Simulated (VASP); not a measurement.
Set up this calculation in VASP 6.6.1, as the native input.

```yaml
Task: single point
Functional: PBE
Potentials_or_basis: VASP PAW PBE potentials, release 64 (V_sv, Sn_d)
Cutoff: 520 eV
k_mesh: 9 × 9 × 4
Occupations: gaussian, width 0.1 eV
Spin: no spin polarisation
Dipole_correction: no
Further_INCAR_settings: ALGO = Fast; EDIFF = 1e-06; NBANDS = 27
```

The structure of V2Sn lies in POSCAR:

```
V2Sn
1.0
    3.0693137776      0.0000000000      0.0000000000
   -1.5346568888      2.6581037036      0.0000000000
    0.0000000000      0.0000000000      6.3240281111
V Sn
2 1
Direct
    0.6666666667      0.3333333333      0.6353477492
    0.3333333333      0.6666666667      0.3646522508
    0.0000000000      0.0000000000      0.0000000000
```

The cell comes from a database or a generator and needn't be the stable form of this composition.

The cell isn't the ideal one: C -> Sn, Nb -> V on all its sites, cell and atoms relaxed.

One way to write it, as run:

INCAR

```
SYSTEM = V2Sn
ALGO = Fast
EDIFF = 1E-6
ENCUT = 520
GGA = PE
ISIF = 2
ISMEAR = 0
LASPH = .True.
LCHARG = .False.
LREAL = .False.
LWAVE = .False.
NBANDS = 27
NELM = 100
PREC = Accurate
SIGMA = 0.1
```

KPOINTS

```
k-points
0
Gamma
  9 9 4
  0 0 0
```

Potentials or basis: VASP PAW PBE potentials, release 64 (V_sv, Sn_d).

The run is started by

```sh
$ cat potpaw_PBE.64/V_sv/POTCAR potpaw_PBE.64/Sn_d/POTCAR > POTCAR
$ mpirun -np 1 vasp_std > vasp.out
```

Results of the run:

The pressure is 0.1 GPa. The largest force is 0.006 eV/Å and the band gap on the k mesh is none (metal or under the smearing width).

Wall time 40 s on 1 thread of Intel(R) Xeon(R) Platinum 8488C (Sapphire Rapids) (shared host), peak memory 0.2 GiB.
